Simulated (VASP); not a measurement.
# TmTe2 (P4/nmm) in VASP: notebook

Runs on TmTe2. Level: PBEsol. Tasks: single point.

Everything below comes from runs of VASP 6.6.1. Logs are shortened: lines on timing, memory, paths and dates and some standing lists are left out, and cuts for length are marked.

### 1 Starting point

Symmetry: P4/nmm, No. 129, tetragonal system. Conventional cell: a = 4.426 Å, b = 4.426 Å, c = 8.783 Å, α = 90.00°, β = 90.00°, γ = 90.00°. Tm (site symmetry 4mm) has 9 Te at 3.14 to 3.25 Å as nearest neighbours. Te (site symmetry 4mm) has 5 Tm at 3.14 to 3.25 Å as nearest neighbours. Te (site symmetry -4m2) is surrounded by 4 Te at 3.13 Å and 4 Tm at 3.25 Å.

The cell comes from a database or a generator and needn't be the stable form of this composition.

### 2 Single point, PBEsol, collinear spin, ferromagnetic start

Input file INCAR:

```
SYSTEM = TmTe2
ALGO = Normal
EDIFF = 1E-7
ENCUT = 600
GGA = PS
ISIF = 2
ISMEAR = 0
ISPIN = 2
LASPH = .True.
LCHARG = .True.
LELF = .True.
LMAXMIX = 6
LORBIT = 11
LREAL = .False.
LVHAR = .True.
LWAVE = .False.
MAGMOM = 2 2 0 0 0 0
NBANDS = 34
NELM = 150
PREC = Accurate
SIGMA = 0.1
```

Input file KPOINTS:

```
k-points
0
Gamma
  6 6 3
  0 0 0
```

Input file POSCAR:

```
TmTe2
1.0
    4.4259070000      0.0000000000      0.0000000000
    0.0000000000      4.4259070000      0.0000000000
    0.0000000000      0.0000000000      8.7834940000
Tm Te
2 4
Cartesian
    2.2129535000      0.0000000000      2.3789917829
    0.0000000000      2.2129535000      6.4045022171
    2.2129535000      0.0000000000      5.5153666865
    0.0000000000      2.2129535000      3.2681273135
    2.2129535000      2.2129535000      0.0000000000
    0.0000000000      0.0000000000      0.0000000000
```

Potentials or basis: VASP PAW PBE potentials, release 64 (Tm_3, Te), 4f in core.

Started as:

```sh
cat potpaw_PBE.64/Tm_3/POTCAR potpaw_PBE.64/Te/POTCAR > POTCAR
mpirun -np 1 vasp_std > vasp.out
```

OUTCAR:

```text
SYSTEM = TmTe2
   EDIFF = 1E-7
   ENCUT = 600
   GGA = PS
   ISIF = 2
   ISMEAR = 0
   ISPIN = 2
   LASPH = .True.
   LORBIT = 11
   LREAL = .False.
   NELM = 150
   PREC = Accurate

 ion  position               nearest neighbor table
   1  0.500  0.000  0.271-   3 3.14   5 3.25   6 3.25   5 3.25   6 3.25   4 3.25   4 3.25   4 3.25
                             4 3.25
   2  0.000  0.500  0.729-   4 3.14   5 3.25   6 3.25   6 3.25   5 3.25   3 3.25   3 3.25   3 3.25
                             3 3.25
   3  0.500  0.000  0.628-   1 3.14   2 3.25   2 3.25   2 3.25   2 3.25
   4  0.000  0.500  0.372-   2 3.14   1 3.25   1 3.25   1 3.25   1 3.25
   5  0.500  0.500  0.000-   6 3.13   6 3.13   6 3.13   6 3.13   2 3.25   2 3.25   1 3.25   1 3.25

   6  0.000  0.000  0.000-   5 3.13   5 3.13   5 3.13   5 3.13   2 3.25   1 3.25   1 3.25   2 3.25

  LATTYP: Found a simple tetragonal cell.
 ALAT       =     4.4259070000
 C/A-ratio  =     1.9845636160

  Lattice vectors:

 A1 = (   4.4259070000,   0.0000000000,   0.0000000000)
 A2 = (   0.0000000000,   4.4259070000,   0.0000000000)
 A3 = (   0.0000000000,   0.0000000000,   8.7834940000)

Analysis of symmetry for initial positions (statically):
=====================================================================
 Subroutine PRICEL returns:
 Original cell was already a primitive cell.

 Routine SETGRP: Setting up the symmetry group for a
 simple tetragonal supercell.

 Subroutine GETGRP returns: Found 16 space group operations
 (whereof  8 operations were pure point group operations)
 out of a pool of 16 trial point group operations.

The static configuration has the point symmetry D_2d.
 The point group associated with its full space group is D_4h.

Analysis of symmetry for dynamics (positions and initial velocities):
=====================================================================
 Subroutine PRICEL returns:
 Original cell was already a primitive cell.

 Routine SETGRP: Setting up the symmetry group for a
 simple tetragonal supercell.

 Subroutine GETGRP returns: Found 16 space group operations
 (whereof  8 operations were pure point group operations)
 out of a pool of 16 trial point group operations.

The dynamic configuration has the point symmetry D_2d.
 The point group associated with its full space group is D_4h.

Analysis of structural, dynamic, and magnetic symmetry:
=====================================================================
 Subroutine PRICEL returns:
 Original cell was already a primitive cell.

 Routine SETGRP: Setting up the symmetry group for a
 simple tetragonal supercell.

 Subroutine GETGRP returns: Found 16 space group operations
 (whereof  8 operations were pure point group operations)
 out of a pool of 16 trial point group operations.

The overall configuration has the point symmetry D_2d.
 The point group associated with its full space group is D_4h.

 Subroutine INISYM returns: Found 16 space group operations
 (whereof  8 operations are pure point group operations),
 and found     1 'primitive' translations

----------------------------------------------------------------------------------------

                                     Primitive cell

  volume of cell :     172.0568

  direct lattice vectors                    reciprocal lattice vectors
     4.425907000  0.000000000  0.000000000     0.225942389  0.000000000  0.000000000
     0.000000000  4.425907000  0.000000000     0.000000000  0.225942389  0.000000000
     0.000000000  0.000000000  8.783494000     0.000000000  0.000000000  0.113849910

  length of vectors
     4.425907000  4.425907000  8.783494000     0.225942389  0.225942389  0.113849910

  position of ions in fractional coordinates (direct lattice)
     0.500000000  0.000000000  0.270848000
     0.000000000  0.500000000  0.729152000
     0.500000000  0.000000000  0.627924000
     0.000000000  0.500000000  0.372076000
     0.500000000  0.500000000  0.000000000
     0.000000000  0.000000000  0.000000000

  ion indices of the primitive-cell ions
   primitive index   ion index
                 1           1
                 2           2
                 3           3
                 4           4
[... 51 lines left out ...]
   k-points           NKPTS =     20   k-points in BZ     NKDIM =     20   number of bands    NBANDS=     34
   number of dos      NEDOS =    301   number of ions     NIONS =      6
   total plane-waves  NPLWV =  90720
   dimension x,y,z NGX =    36 NGY =   36 NGZ =   70
   dimension x,y,z NGXF=    72 NGYF=   72 NGZF=  140
   ions per type =               2   4
   NGX,Y,Z   is equivalent  to a cutoff of  13.52, 13.52, 13.25 a.u.
   NGXF,Y,Z  is equivalent  to a cutoff of  27.04, 27.04, 26.50 a.u.
 SYSTEM =  TmTe2
   PREC   = accura    normal or accurate (medium, high low for compatibility)
   ISTART =      0    job   : 0-new  1-cont  2-samecut
   ICHARG =      2    charge: 1-file 2-atom 10-const
   ISPIN  =      2    spin polarized calculation?
   LNONCOLLINEAR =      F non collinear calculations
   LSORBIT =      F    spin-orbit coupling
   LASPH  =      T    aspherical Exc in radial PAW
   ENCUT  =  600.0 eV  44.10 Ry    6.64 a.u.   8.84  8.84 17.54*2*pi/ulx,y,z
   NELM   =    150;   NELMIN=  2; NELMDL= -5     # of ELM steps
   EDIFF  = 0.1E-06   stopping-criterion for ELM
   LREAL  =      F    real-space projection
   EDIFFG = 0.1E-05   stopping-criterion for IOM
   NSW    =      0    number of steps for IOM
   IBRION =     -1    ionic relax: 0-MD 1-quasi-New 2-CG
   NFREE  =      0    steps in history (QN), initial steepest desc. (CG)
   ISIF   =      2    stress and relaxation
   ISYM   =      2    0-nonsym 1-usesym 2-fastsym
   POTIM  = 0.5000    time-step for ionic-motion
   TEBEG  =    0.0;   TEEND  =   0.0 temperature during run
   PSTRESS=    0.0 pullay stress
   NELECT =      42.0000    total number of electrons
   NUPDOWN=      -1.0000    fix difference up-down
   EMIN   =  10.00;   EMAX   =-10.00  energy-range for DOS
   EFERMI =   0.00;   METHOD = LEGACY
   ISMEAR =     0;   SIGMA  =   0.10  broadening in eV -4-tet -1-fermi 0-gaus
   EFERMI_NEDOS =   21; number of points for ismear=-14 and -15
   IALGO  =     38    algorithm
   IMIX   =      4    mixing-type and parameters
     AMIX     =   0.40;   BMIX     =  1.00
     AMIX_MAG =   1.60;   BMIX_MAG =  1.00
  volume/ion in A,a.u.               =      28.68       193.52
  Fermi-wavevector in a.u.,A,eV,Ry     =   1.023137  1.933449 14.242717  1.046810
  Thomas-Fermi vector in A             =   2.156855
   LORBIT       =     11    0 simple, 1 ext, 2 COOP (PROOUT), +10 PAW based schemes
   GGA     = PS    functional components
   LHFCALC =     F    Hartree Fock is set to
   AEXX    =    0.0000 exact exchange contribution
   IVDW    =     0    specifies the selected vdW correction
   LEPSILON=     F    determine dielectric tensor
   LRPA    =     F    only Hartree local field effects (RPA)
 spin polarized calculation
 Gauss-broadening in eV      SIGMA  =   0.10
  energy-cutoff  :      600.00
  volume of cell :      172.06
 maximum number of plane-waves:      5780
 NGX is ok and might be reduce to    36
   NGX = 17   NGY = 17   NGZ = 35

 number of electron      41.9999998 magnetization      -0.0012750

 number of electron      41.9999998 magnetization       0.0000701

 Free energy of the ion-electron system (eV)
  ---------------------------------------------------
  ext. energy  EPLUGINS =         0.00000000
  ---------------------------------------------------
  free energy    TOTEN  =       -30.51732648 eV

  energy without entropy =      -30.50343753  energy(sigma->0) =      -30.51038201

 E-fermi :   6.5277     XC(G=0): -10.0556

 val. band max:        6.4889919523   @ k =   0.1667   0.0000   0.0000
 cond. band min:       6.5486419174   @ k =   0.1667   0.0000   0.3333
 fundamental gap:      0.0596499651
 Fermi energy:         6.5277440867

 spin component 1

 k-point     1 :       0.0000    0.0000    0.0000
  band No.  band energies     occupation
      1     -19.9598      1.00000
      2     -19.9598      1.00000
      3     -19.9576      1.00000
      4     -19.9576      1.00000
      5     -19.9440      1.00000
      6     -19.9291      1.00000
[... 709 lines left out ...]
     32      10.5031      0.00000
     33      11.1547      0.00000
 Fermi energy:         6.5277440867

 spin component 2

 k-point     1 :       0.0000    0.0000    0.0000
  band No.  band energies     occupation
      1     -19.9598      1.00000
      2     -19.9598      1.00000
      3     -19.9576      1.00000
      4     -19.9576      1.00000
      5     -19.9440      1.00000
      6     -19.9291      1.00000
[... 709 lines left out ...]
     32      10.5031      0.00000
     33      11.1548      0.00000
 [bands above 33 left out]

------------------------ aborting loop because EDIFF is reached ----------------------------------------

  FORCE on cell =-STRESS in cart. coord.  units (eV):
  Direction    XX          YY          ZZ          XY          YZ          ZX
  --------------------------------------------------------------------------------------
  -------------------------------------------------------------------------------------
  Total       -3.1186947     -3.1186947     -3.2059717      0.0000000     -0.0000000      0.0000000
  in kB      -29.0410004    -29.0410004    -29.8537154      0.0000000     -0.0000000      0.0000000
  external PRESSURE =     -29.3119054 kB  Pullay stress =       0.0000000 kB

 VOLUME and BASIS-vectors are now :
 -----------------------------------------------------------------------------
  energy-cutoff  :      600.00
  volume of cell :      172.06
      direct lattice vectors                 reciprocal lattice vectors
     4.425907000  0.000000000  0.000000000     0.225942389  0.000000000  0.000000000
     0.000000000  4.425907000  0.000000000     0.000000000  0.225942389  0.000000000
     0.000000000  0.000000000  8.783494000     0.000000000  0.000000000  0.113849910

 POSITION                                       TOTAL-FORCE (eV/Angst)
 -----------------------------------------------------------------------------------
      2.21295      0.00000      2.37899         0.000000     -0.000000     -0.023410
      0.00000      2.21295      6.40450         0.000000      0.000000      0.023410
      2.21295      0.00000      5.51537        -0.000000     -0.000000     -0.032358
      0.00000      2.21295      3.26813        -0.000000     -0.000000      0.032358
      2.21295      2.21295      0.00000         0.000000      0.000000      0.000000
      0.00000      0.00000      0.00000         0.000000     -0.000000      0.000000
 -----------------------------------------------------------------------------------
    total drift:                                0.000000      0.000000      0.000000

  FREE ENERGIE OF THE ION-ELECTRON SYSTEM (eV)
  ---------------------------------------------------
  free  energy   TOTEN  =       -30.5173264827 eV

  energy  without entropy=      -30.5034375289  energy(sigma->0) =      -30.51038201

 total charge

# of ion       s       p       d       tot
------------------------------------------
    1        0.328   6.568   1.000   7.897
    2        0.328   6.568   1.000   7.897
    3        1.351   2.055   0.019   3.426
    4        1.351   2.055   0.019   3.426
    5        1.412   1.925   0.052   3.389
    6        1.412   1.925   0.052   3.389
--------------------------------------------------
tot          6.183  21.096   2.143  29.422

 magnetization (x)

# of ion       s       p       d       tot
------------------------------------------
    1        0.000   0.000  -0.000  -0.000
    2        0.000   0.000  -0.000  -0.000
    3       -0.000  -0.000   0.000  -0.000
    4       -0.000  -0.000   0.000  -0.000
    5       -0.000  -0.000  -0.000  -0.000
    6       -0.000  -0.000  -0.000  -0.000
--------------------------------------------------
tot         -0.000  -0.000  -0.000  -0.000
```

It took 4.3 min on 1 thread of Intel Xeon Platinum 8488C (Sapphire Rapids), shared host; peak memory 0.47 GiB.

Results:

```
Free energy                                           : -30.5173 eV
Pressure                                              : -2.9 GPa
Largest force                                         : 0.032 eV/Å
Band gap on the k mesh                                : none (metal or under the smearing width)
Net moment                                            : 0.00 μB per cell
Valence electrons inside the program's atomic spheres : Tm 7.90; Te 3.43, 3.39
```

Forces on the atoms (eV/Å):
```
Tm   0.000  0.000 -0.023
Tm   0.000  0.000  0.023
Te   0.000  0.000 -0.032
Te   0.000  0.000  0.032
Te   0.000  0.000  0.000
Te   0.000  0.000  0.000
```

Stress tensor (GPa, compression positive):
```
-2.90  0.00  0.00
 0.00 -2.90  0.00
 0.00  0.00 -2.99
```

Caveat: the magnetic or orbital state may not be the lowest; the PAW data sets were made with another functional, which shifts forces and pressure a little; spin-orbit coupling is left out, which moves the levels of the heavy elements; the 4f electrons are frozen in the core as for a trivalent ion, so they carry no moment and show no levels.

### 3 Single point, PBEsol, collinear spin, ferromagnetic start

Input file run.py:

```python
from ase import Atoms
from ase.calculators.vasp import Vasp
from ase.dft.bandgap import bandgap

atoms = Atoms(
    ['Tm', 'Tm', 'Te', 'Te', 'Te', 'Te'],
    cell=[[4.425907, 0.0, 0.0], [0.0, 4.425907, 0.0], [0.0, 0.0, 8.783494]],
    scaled_positions=[[0.5, 0.0, 0.270848], [0.0, 0.5, 0.729152], [0.5, 0.0, 0.627924], [0.0, 0.5, 0.372076], [0.5, 0.5, 0.0], [0.0, 0.0, 0.0]],
    pbc=True,
)
atoms.set_initial_magnetic_moments([2.0, 2.0, 0.0, 0.0, 0.0, 0.0])
calc = Vasp(
    directory='calc',
    xc='pbesol',
    pp='PBE',
    setups={'base': 'minimal', 'Tm': '_3'},
    prec='Accurate',
    encut=600,
    ediff=1e-06,
    ismear=0,
    sigma=0.1,
    lreal=False,
    lasph=True,
    nelm=100,
    algo='Normal',
    isif=2,
    lwave=False,
    lcharg=True,
    ispin=2,
    lorbit=11,
    lmaxmix=6,
    lelf=True,
    lvhar=True,
    kpts=[6, 6, 3],
    gamma=True,
    nbands=34,
)
atoms.calc = calc

print('energy (eV):', atoms.get_potential_energy())
print('free energy (eV):', atoms.get_potential_energy(force_consistent=True))
print('forces (eV/A):')
print(atoms.get_forces())
print('stress (eV/A^3, Voigt):', atoms.get_stress())
print('Fermi level (eV):', calc.get_fermi_level())
print('moment (muB):', atoms.get_magnetic_moment())
print('site moments (muB):', atoms.get_magnetic_moments())
gap, top, bottom = bandgap(calc)
print('band gap (eV):', gap, 'from (spin, k, band)', top, 'to', bottom)
```

Potentials or basis: VASP PAW PBE potentials, release 64 (Tm_3, Te), 4f in core.

Started as:

```sh
python run.py
```

Wall time 3.9 min (1 thread of Intel Xeon Platinum 8488C (Sapphire Rapids), shared host); peak memory 0.47 GiB.

It converged, with:

```yaml
Free_energy: -30.5173 eV
Pressure: -2.9 GPa
Largest_force: 0.032 eV/Å
Band_gap_on_the_k_mesh: none (metal or under the smearing width)
Net_moment: 0.00 μB per cell
Valence_electrons_inside_the_program's_atomic_spheres: Tm 7.90; Te 3.43, 3.39
```

Forces in eV/Å, atoms in the order of the input:
```
Tm   0.000  0.000 -0.023
Tm   0.000  0.000  0.023
Te   0.000  0.000 -0.032
Te   0.000  0.000  0.032
Te   0.000  0.000  0.000
Te   0.000  0.000  0.000
```

Stress tensor (GPa, compression positive):
```
-2.90  0.00  0.00
 0.00 -2.90  0.00
 0.00  0.00 -2.98
```

Levels at points of the mesh, in eV from the Fermi level:
Spin up:
```tsv
k point	band 18	band 19	band 20	band 21	band 22	band 23	band 24	band 25
(0.00, 0.00, 0.00)	-1.01	-1.01	-0.89	-0.09	0.45	0.57	0.57	1.42
(0.50, 0.00, 0.00)	-2.47	-2.27	-2.27	-2.00	-2.00	1.66	1.66	2.38
(0.50, 0.50, 0.00)	-3.05	-1.79	-1.79	1.65	1.65	2.20	2.20	2.20
```
Spin down:
```csv
k point,band 19,band 20,band 21,band 22,band 23,band 24
"(0.00, 0.00, 0.00)",-1.01,-0.89,-0.09,0.45,0.56,0.56
"(0.50, 0.00, 0.00)",-2.27,-2.27,-2.00,-2.00,1.66,1.66
"(0.50, 0.50, 0.00)",-1.79,-1.79,1.65,1.65,2.20,2.20
```

Caveat: the magnetic or orbital state may not be the lowest; the PAW data sets were made with another functional, which shifts forces and pressure a little; spin-orbit coupling is left out, which moves the levels of the heavy elements; the 4f electrons are frozen in the core as for a trivalent ion, so they carry no moment and show no levels.
